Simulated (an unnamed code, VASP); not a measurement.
# MoP: VASP beside the unnamed code

Wanted: the spread between two codes on one cell, functional and k mesh. The cell comes out of the VASP series on this material, whose earlier steps may have relaxed, scaled or displaced it; both programs get it as it stands.

Program: the unnamed code. Level of theory: plane waves, with VASP 6.6.1 beside it; single point at PBEsol and band structure at PBEsol, spin-orbit coupling. Results are calculated unless marked as measured.

**1. Starting point**

Symmetry: P-6m2, No. 187, hexagonal system. Conventional cell: a = 3.199 Å, b = 3.199 Å, c = 3.182 Å, α = 90.00°, β = 90.00°, γ = 120.00°. Nearest to Mo lie 6 P at 2.44 Å. P has 6 Mo at 2.44 Å nearest. Farther neighbours are not listed.

Structure file:

```cif
data_structure
_symmetry_space_group_name_H-M 'P 1'
_symmetry_Int_Tables_number 1
_cell_length_a 3.1992
_cell_length_b 3.1992
_cell_length_c 3.1824
_cell_angle_alpha 90.000
_cell_angle_beta 90.000
_cell_angle_gamma 120.000
_cell_volume 28.21
loop_
_atom_site_label
_atom_site_type_symbol
_atom_site_fract_x
_atom_site_fract_y
_atom_site_fract_z
_atom_site_occupancy
Mo1 Mo 0.00000 0.00000 0.00000 1
P2 P 0.33333 0.66667 0.50000 1
```

**2. The unnamed code: single point, PBEsol**

The unnamed code runs on its default PAW (the set named soft_2) files.

With cell and atoms fixed, the geometry can't cause a difference; cores, projectors, grids and the points listed under the comparison can.

input.yaml reads:

```yaml
crystal:
  lattice:
    - [3.1992169791, 0.0, 0.0]
    - [-1.5996084895, 2.7706031761, 0.0]
    - [0.0, 0.0, 3.1824199546]
  atoms:
    - { symbol: Mo, position: [0.0, 0.0, 0.0] }
    - { symbol: P, position: [0.3333333333, 0.6666666667, 0.5] }
hamiltonian:
  xc: pbesol
  pseudopotentials: { kind: paw }
kpoints:
  mp_grid: { grid: [12, 12, 10] }
scf:
  occupations: { method: tetrahedron }
output:
  forces: true
  stress: true
```

Run with:

```bash
$ dft run input.yaml --threads 2 --pin off --max-ram 4608MiB --backend cpu --events-out ev --progress --plain --runs-dir out
```

Numbers of over 12 decimals in the logs are rounded to 6 here.

The program printed:

```text
Warning: output.forces, output.stress, relax.cell or npt_langevin: where a Kohn–Sham band that disperses or a degenerate level is filled in part under the method tetrahedron, the forces or the stress that this run publishes need not agree with its energy (scf.occupations.method in the input reference, under Limitations); prefer a smearing scheme for the forces or the stress
Engine: dft, aarch64-unknown-linux-gnu
Pseudopotentials: kind: paw
Pseudopotential: Mo, paw, valence charge 14, recommended cutoff 420 eV (normal), Mo.paw
Pseudopotential: P, paw, valence charge 5, recommended cutoff 420 eV (normal), P.paw
Functional definition: PBEsol
  exchange = pbesol_x
  correlation = pbesol_c
Crystal: 2 atoms, lattice volume = 28.208 Å³
Basis set: ecut = 420 eV, 551 PW (Γ), exchange–correlation on 48×48×48 points (8 copies of the dense FFT grid, shifted against one another)
Bands: 14, of which v1, the nominal top of the filled ones, is band 10 counted from 1 (9 counted from 0)
Symmetry: 12 space group operations
Space group: P-6m2 (ITA 187), of the structure as read, at distance tolerance 3.0e-5 Å
k-points: 114 of 1440 (time reversal used)
Non-local potential: Mo, projectors of the file, l = 0: 3, l = 1: 2, l = 2: 2, l = 3: 1
Non-local potential: P, projectors of the file, l = 0: 2, l = 1: 2, l = 2: 2
PAW form: soft (Blöchl's): semilocal exchange-correlation on the pseudo side does not see the compensation charge
PAW frozen core: Mo, regenerated for the run's functional, and the local potential with it (the file was generated under x = pbe(κ = 0.804, μ = 0.219515), c = pbe(β = 0.066725))
PAW frozen core: P, regenerated for the run's functional, and the local potential with it (the file was generated under x = pbe(κ = 0.804, μ = 0.219515), c = pbe(β = 0.066725))
PAW one-centre angular grid: Mo, 590 points (default); XC on 64 Gauss nodes
PAW one-centre angular grid: P, 110 points (default); XC on 64 Gauss nodes
Initial density: superposition of atomic densities (neutral atoms: chi_scale 0, normalization atom), corrected by the library's trained network
Initial wavefunctions: pseudopotential atomic-orbital guess
Functional: x = pbesol(κ = 0.804, μ = 0.123457), c = pbesol(β = 0.046)
SCF iter   1: F=—  HF=-5639.036611 eV  |F-HF|=—  |Δ(HF+E_count)|=         —  Δρ=7.46e-3  dr2=6.41e-3  ethr=1.77e-3  ⟨swp⟩=6.0  Hψ=9808  notcnv=0
preconditioner: auto → none  [metal: no gap  n_scr=8 (ndim 8)  ℏωp=23.2 eV  f_vac=0.000  sad-step TF]
SCF iter   2: F=—  HF=-5639.036340 eV  |F-HF|=—  |Δ(HF+E_count)|=   2.70e-4  Δρ=4.27e-3  dr2=2.17e-3  ethr=3.37e-5  ⟨swp⟩=2.0  Hψ=2930  notcnv=0  defer=12
SCF iter   3: F=—  HF=-5639.036589 eV  |F-HF|=—  |Δ(HF+E_count)|=   2.49e-4  Δρ=1.02e-3  dr2=4.73e-4  ethr=1.14e-5  ⟨swp⟩=2.0  Hψ=2673  notcnv=0  defer=25
SCF iter   4: F=—  HF=-5639.036449 eV  |F-HF|=—  |Δ(HF+E_count)|=   1.40e-4  Δρ=3.27e-4  dr2=3.47e-5  ethr=2.49e-6  ⟨swp⟩=2.2  Hψ=2676  notcnv=0  defer=25
SCF iter   5: F=—  HF=-5639.036442 eV  |F-HF|=—  |Δ(HF+E_count)|=   7.84e-6  Δρ=4.72e-5  dr2=4.32e-7  ethr=1.83e-7  ⟨swp⟩=2.5  Hψ=2710  notcnv=0  defer=25
SCF iter   6: F=-5639.036442 eV  HF=-5639.036442 eV  |F-HF|=5.38e-9  |Δ(HF+E_count)|=   6.94e-7  Δρ=9.83e-6  dr2=1.10e-8  ethr=5.26e-10  ⟨swp⟩=4.5  Hψ=5582  notcnv=0
SCF 1 converged in 6 iterations: F = -5639.036442 eV  dr2 = 1.10e-8
  greatest PAW one-centre occupation: 0.999 electrons in one spin orbital (limit 2), on the Mo atom at site 0 (counted from 0), in its partial waves of l = 0
SCF converged after 6 iterations
Stability not checked: this state was not tested for a lower state beside it, because cold or Methfessel-Paxton smearing, or corrected tetrahedra, fill the levels in a way that the test cannot read (fill_not_monotonic; see scf.lower_state_search)
Free energy (F): -5639.036442 eV
Harris-Foulkes:  -5639.036442 eV  (|F-HF|=5.38e-9)
Internal energy: -5639.036415 eV  (E = F + TS)
E sigma→0 (E₀):  -5639.036442 eV
Entropy (-TS):   -0.000027 eV (-0.014 meV/atom)
Fermi energy:    17.509518 eV
--- Per-component energies (eV) ---
  E_band       = -57.741971
  E_kinetic    = 518.373860
  E_local      = -1014.136870  (includes V_loc(G=0)·N_el)
  E_nonlocal   = 178.516100
  E_hartree    = 352.911456
  E_xc         = -246.442908
  E_vxc        = -293.172839  (∫ρ·V_xc dr)
  E_paw        = -3698.277342  (= ΣΔE_a)
  E_vpaw       = -153.144161  (= ΣTr[D̂ρ^β])
  E_aug_tail   = 0.000045  (compensation charges beyond the density's cutoff)
  E_ewald      = -1730.236151
  E_core_change = 0.255395  (= ΣΔE_core)
  E_smearing   = -0.000027  (= −TS)
  E_closure    = 0.000000  (closes the sum)
  Σ components = -5639.036442   (vs F -5639.036442, Δ=0.00e0)
--- Forces (eV/Å), atoms counted from 1 ---
  atom   1  Mo     0.00000000     0.00000000     0.00000000
  atom   2  P      0.00000000     0.00000000     0.00000000
  max |Σ_I F_I| component: 2.22e-16 eV/Å
--- Stress (GPa, compression-positive) ---
        0.595426      -0.000000       0.000000
       -0.000000       0.595426      -0.000000
        0.000000      -0.000000      -0.683094
  P = ⅓ Tr σ = 0.1693 GPa (1.693 kbar)
--- Band table (eV; the first three rows and the last of 114) ---
  k-point 0: bands = [... 6 lower, 14.1833, 14.1833, 16.7852, 17.8069, 17.8069, 21.7444, 21.7444, 23.1073]
  k-point 1: bands = [... 6 lower, 14.2601, 14.2601, 16.7191, 17.4035, 17.4035, 22.0499, 22.0499, 23.2388]
  k-point 2: bands = [... 6 lower, 14.4685, 14.4685, 16.6382, 16.6382, 16.8865, 22.1374, 22.1374, 23.5982]
  k-point 113: bands = [... 6 lower, 11.7597, 14.2517, 16.1366, 19.0919, 20.9727, 21.7878, 21.8770, 22.5798]
```

The job ended after 2.3 s (2 threads of Arm Neoverse V1, shared host; peak memory 0.33 GiB; 4.5 s of CPU time).

The column dr2 measures how far the density is from self-consistency, as an energy; F and HF (Harris–Foulkes) agree once it is small.

The run ends at a pressure of 0.17 GPa.

**3. VASP: single point, PBEsol**

The same cell, functional, mesh and smearing now go to VASP, with its own data sets and cutoff.

Lines of VASP's logs that name or quote its potential files are left out.

INCAR reads:

```
SYSTEM = MoP
PREC = Accurate
ENCUT = 400
EDIFF = 1E-06
NELM = 100
ISMEAR = -5
SIGMA = 0.05
LREAL = .FALSE.
ALGO = Normal
GGA = PS
NBANDS = 21
LASPH = .TRUE.
LORBIT = 11
LWAVE = .FALSE.
LCHARG = .FALSE.
KPAR = 2
NEDOS = 2001
```

POSCAR reads:

```
MoP
1.0
    3.1992169791      0.0000000000      0.0000000000
   -1.5996084895      2.7706031761      0.0000000000
    0.0000000000      0.0000000000      3.1824199546
Mo P
1 1
Direct
    0.0000000000      0.0000000000      0.0000000000
    0.3333333333      0.6666666667      0.5000000000
```

KPOINTS reads:

```
Automatic mesh
0
Gamma
12 12 10
0 0 0
```

Potentials, in the order of the species: Mo_sv and P (PBE family, release 64).

Run with:

```bash
$ mpirun -np 2 vasp_std
```

The program printed:

```text
[banner, memory and clock lines left out]
running    2 mpi-ranks, on    1 nodes
 distrk:  each k-point on    1 cores,    2 groups
 distr:  one band on    1 cores,    1 groups

 POSCAR found type information on POSCAR MoP
 POSCAR found :  2 types and       2 ions
|                                                                             |
|               ----> ADVICE to this user running VASP <----                  |
|                                                                             |
|     You enforced a specific xc type in the INCAR file but a different       |
|     [... a line on the potential file left out ...]
|     I HOPE YOU KNOW WHAT YOU ARE DOING!                                     |
|                                                                             |

 LDA part: xc-table for (Slater+PW92), standard interpolation
 POSCAR, INCAR and KPOINTS ok, starting setup
 FFT: planning ... GRIDC
 FFT: planning ... GRID_SOFT
 FFT: planning ... GRID
 WAVECAR not read
 entering main loop
       N       E                     dE             d eps       ncg     rms          rms(c)
DAV:   1     0.102812901108E+03    0.10281E+03   -0.81060E+03  4841   0.712E+02
DAV:   2    -0.178132287053E+02   -0.12063E+03   -0.11698E+03  5566   0.237E+02
DAV:   3    -0.200896275793E+02   -0.22764E+01   -0.22623E+01  5718   0.305E+01
DAV:   4    -0.200969703516E+02   -0.73428E-02   -0.73437E-02  5198   0.210E+00
DAV:   5    -0.200970085315E+02   -0.38180E-04   -0.38187E-04  5708   0.143E-01    0.235E+01
DAV:   6    -0.191091761738E+02    0.98783E+00   -0.22824E+00  5218   0.123E+01    0.579E+00
DAV:   7    -0.190646530716E+02    0.44523E-01   -0.12635E-01  5123   0.253E+00    0.406E+00
DAV:   8    -0.190493881897E+02    0.15265E-01   -0.23099E-02  5413   0.957E-01    0.305E-01
DAV:   9    -0.190493032795E+02    0.84910E-04   -0.65268E-04  5378   0.189E-01    0.196E-01
DAV:  10    -0.190492984683E+02    0.48112E-05   -0.13345E-04  5550   0.919E-02    0.260E-02
DAV:  11    -0.190492938417E+02    0.46266E-05   -0.99570E-06  5348   0.206E-02    0.153E-02
DAV:  12    -0.190492932184E+02    0.62329E-06   -0.28463E-07  3149   0.360E-03
   1 F= -.19049293E+02 E0= -.19049293E+02  d E =0.000000E+00
|                                                                             |
|           W    W    AA    RRRRR   N    N  II  N    N   GGGG   !!!           |
|           W    W   A  A   R    R  NN   N  II  NN   N  G    G  !!!           |
|           W    W  A    A  R    R  N N  N  II  N N  N  G       !!!           |
|           W WW W  AAAAAA  RRRRR   N  N N  II  N  N N  G  GGG   !            |
|           WW  WW  A    A  R   R   N   NN  II  N   NN  G    G                |
|           W    W  A    A  R    R  N    N  II  N    N   GGGG   !!!           |
|                                                                             |
|     Tetrahedron method does not include variations of the Fermi             |
|     occupations, so forces and stress will be inaccurate. We suggest        |
|     using a different smearing scheme ISMEAR = 1 or 2 for metals in         |
|     relaxations.                                                            |
|                                                                             |
```

Parts of OUTCAR (step 3):

```text
ion  position               nearest neighbor table
   1  0.000  0.000  0.000-   2 2.44   2 2.44   2 2.44   2 2.44   2 2.44   2 2.44
   2  0.333  0.667  0.500-   1 2.44   1 2.44   1 2.44   1 2.44   1 2.44   1 2.44

  LATTYP: Found a hexagonal cell.
 ALAT       =     3.1992169791
 C/A-ratio  =     0.9947496451

 Subroutine GETGRP returns: Found 12 space group operations
 (whereof 12 operations were pure point group operations)

The static configuration has the point symmetry D_3h.

 Found    114 irreducible k-points:

   k-points           NKPTS =    114   k-points in BZ     NKDIM =    114   number of bands    NBANDS=     21

   dimension x,y,z NGX =    24 NGY =   24 NGZ =   24
   dimension x,y,z NGXF=    48 NGYF=   48 NGZF=   48

   ENCUT  =  400.0 eV  29.40 Ry    5.42 a.u.   5.22  5.22  5.19*2*pi/ulx,y,z

   NELECT =      19.0000    total number of electrons

 k-points in reciprocal lattice and weights: Automatic mesh
   0.00000000  0.00000000  0.00000000       0.001
   0.08333333  0.00000000  0.00000000       0.004
   0.16666667  0.00000000  0.00000000       0.004
   0.25000000  0.00000000  0.00000000       0.004
   0.33333333  0.00000000  0.00000000       0.004
   0.41666667 -0.00000000  0.00000000       0.004
   0.50000000  0.00000000  0.00000000       0.002
   0.08333333  0.08333333  0.00000000       0.004
   0.16666667  0.08333333  0.00000000       0.008
[...]
0.33333333  0.25000000  0.50000000       0.008
   0.33333333  0.33333333  0.50000000       0.001

 average (electrostatic) potential at core
       1 -69.4834       2 -77.0081

 E-fermi :  12.0883

 k-point     1 :       0.0000    0.0000    0.0000
  band No.  band energies     occupation
    ...
      5      -1.9525      2.00000
      6       7.7644      2.00000
      7       8.7561      2.00000
      8       8.7561      2.00000
      9      11.3607      2.00000
     10      12.3861     -0.16447
     11      12.3861      0.00725
     12      16.3267      0.00000
     13      16.3267      0.00000
     14      17.7003      0.00000
    ...

 k-point     2 :       0.0833    0.0000    0.0000
  band No.  band energies     occupation
    ...
      5      -1.8206      2.00000
      6       7.7151      2.00000
      7       8.6208      2.00000
      8       8.8708      2.00000
      9      10.6750      2.00000
     10      12.3316      0.02124
     11      13.1714     -0.00360
     12      15.7682      0.00000
     13      16.0667      0.00000
     14      18.1607      0.00000
    ...

 k-point     3 :       0.1667    0.0000    0.0000
  band No.  band energies     occupation
    ...
      6       7.3060      2.00000
      7       8.5710      2.00000
      8       9.1978      2.00000
      9       9.7875      2.00000
     10      12.1873      1.08015
     11      14.3261      0.00000
     12      14.7054      0.00000
     13      15.4946      0.00000
     14      19.0343      0.00000
     15      20.7922      0.00000
    ...

  Total        0.0796441      0.0796441     -0.1313356      0.0000000      0.0000000      0.0000000
  in kB        4.5236492      4.5236492     -7.4596324      0.0000000      0.0000000      0.0000000
  external PRESSURE =       0.5292220 kB  Pullay stress =       0.0000000 kB

  energy-cutoff  :      400.00
  volume of cell :       28.21
      direct lattice vectors                 reciprocal lattice vectors
     3.199216979  0.000000000  0.000000000     0.312576486  0.180466118  0.000000000
    -1.599608490  2.770603176  0.000000000     0.000000000  0.360932236  0.000000000
     0.000000000  0.000000000  3.182419955     0.000000000  0.000000000  0.314226285

 POSITION                                       TOTAL-FORCE (eV/Angst)
 -----------------------------------------------------------------------------------
      0.00000      0.00000      0.00000         0.000000     -0.000000      0.000000
     -0.00000      1.84707      1.59121         0.000000      0.000000      0.000000
 -----------------------------------------------------------------------------------
    total drift:                                0.000000     -0.000000      0.000000

  FREE ENERGIE OF THE ION-ELECTRON SYSTEM (eV)
  ---------------------------------------------------
  free  energy   TOTEN  =       -19.0492932184 eV

  energy  without entropy=      -19.0492932184  energy(sigma->0) =      -19.04929322

 total charge
# of ion       s       p       d       tot
------------------------------------------
    1        2.279   6.201   4.164  12.645
    2        1.010   1.511   0.000   2.522
--------------------------------------------------
tot          3.290   7.713   4.164  15.167

[... 3 further parts left out ...]
```

This run has no spin polarisation. Its electron count is odd, so without a moment it is a metal by construction. With tetrahedra the forces and stress of a metal are not exact derivatives of the energy.

**4. Comparison**

Known differences besides the PAW data sets themselves: the cutoff is 420 eV in the unnamed code and 400 eV in VASP; the unnamed code makes its cores anew for this functional, VASP keeps those of its PBE data sets. Total energies have different zeros and are not compared.

Compared:

```tsv
quantity	unnamed code	VASP	difference
pressure (GPa)	0.17	0.05	+0.12
```

The unnamed code's pressure holds a Pulay correction of 0.04 GPa; VASP's holds none.

**5. The unnamed code: band structure, PBEsol, spin-orbit coupling**

Levels along a path test the potential and the projectors away from the mesh points.

The cell comes out of the VASP series on this material, whose earlier steps may have relaxed, scaled or displaced it; both programs get it as it stands.

input.yaml reads:

```yaml
crystal:
  lattice:
    - [3.1992169791, 0.0, 0.0]
    - [-1.5996084895, 2.7706031761, 0.0]
    - [0.0, 0.0, 3.1824199546]
  atoms:
    - { symbol: Mo, position: [0.0, 0.0, 0.0] }
    - { symbol: P, position: [0.3333333333, 0.6666666667, 0.5] }
hamiltonian:
  xc: pbesol
  pseudopotentials: { kind: paw_fr }
magnetization:
  noncollinear: true
  spin_orbit: true
kpoints:
  mp_grid: { grid: [7, 7, 6] }
  band_path:
    path:
      - [0.0, 0.0, 0.0]
      - [0.13333, 0.0, 0.0]
      - [0.3, 0.0, 0.0]
      - [0.46667, 0.0, 0.0]
      - [0.46667, 0.06667, 0.0]
      - [0.41111, 0.17778, 0.0]
      - [0.35556, 0.28889, 0.0]
      - [0.28889, 0.28889, 0.0]
      - [0.17778, 0.17778, 0.0]
      - [0.06667, 0.06667, 0.0]
      - [0.0, 0.0, 0.03333]
      - [0.0, 0.0, 0.2]
      - [0.0, 0.0, 0.36667]
      - [0.0, 0.0, 0.5]
      - [0.16667, 0.0, 0.5]
      - [0.3, 0.0, 0.5]
      - [0.46667, 0.0, 0.5]
      - [0.46667, 0.06667, 0.5]
      - [0.41111, 0.17778, 0.5]
      - [0.35556, 0.28889, 0.5]
      - [0.28889, 0.28889, 0.5]
      - [0.17778, 0.17778, 0.5]
      - [0.06667, 0.06667, 0.5]
      - [0.5, 0.0, 0.46667]
      - [0.5, 0.0, 0.3]
      - [0.5, 0.0, 0.13333]
      - [0.33333, 0.33333, 0.0]
      - [0.33333, 0.33333, 0.16667]
      - [0.33333, 0.33333, 0.33333]
      - [0.33333, 0.33333, 0.5]
    npoints: 1
scf:
  occupations: { method: gaussian, width: 0.05 }
  n_extra_bands: 14
output:
  forces: true
  stress: true
  eigenvalues: true
```

Run with:

```bash
$ dft run input.yaml --threads 2 --pin off --max-ram 4608MiB --backend cpu --events-out ev --progress --plain --runs-dir out
```

The program printed:

```text
[...]
non-collinear run that drives no moment, with spin-orbit: no starting moment large enough to seed its density (crystal.atoms[].spin), no starting occupations that ask for one, no magnetisation constraint and no magnetic field, so the semilocal B_xc is pinned to zero
Crystal: 2 atoms, lattice volume = 28.208 Å³
[...]
k-point 1: bands = [... 15 lower, 14.4274, 16.7315, 16.7315, 16.8805, 16.9029, 16.9029, 16.9746, 22.1614, ... 10 higher]
  k-point 2: bands = [... 15 lower, 14.8247, 15.7966, 15.9082, 15.9082, 15.9434, 17.8340, 17.8340, 21.2429, ... 10 higher]
  k-point 31: bands = [... 15 lower, 14.1813, 15.9455, 15.9843, 19.1960, 19.1966, 20.7129, 20.8121, 20.8455, ... 10 higher]
[key lines of the parts left out:]
SCF converged after 7 iterations
Magnetization: |M| = 0.0000 μB,  M = (+0.0000, +0.0000, +0.0000) μB
Free energy (F): -5640.193847 eV
Fermi energy:    17.432569 eV
P = ⅓ Tr σ = 0.1226 GPa (1.226 kbar)
```

Wall time 7 s (2 threads); peak memory 0.4 GiB.

(Part 1 of 2 ends here.)

[Lines on the potential files, build, host, timing and source positions are cut from VASP's logs without a mark.]

[Logs are printed without paths, hosts, clocks, repeated set-up lines and the standing remarks that a program may print on its own settings, such as how far it seeks lower states.]

[Hosts, paths, dates, database ids (printed as entryN), source tags and the programs' standing remarks are cut or masked in the printed files.]
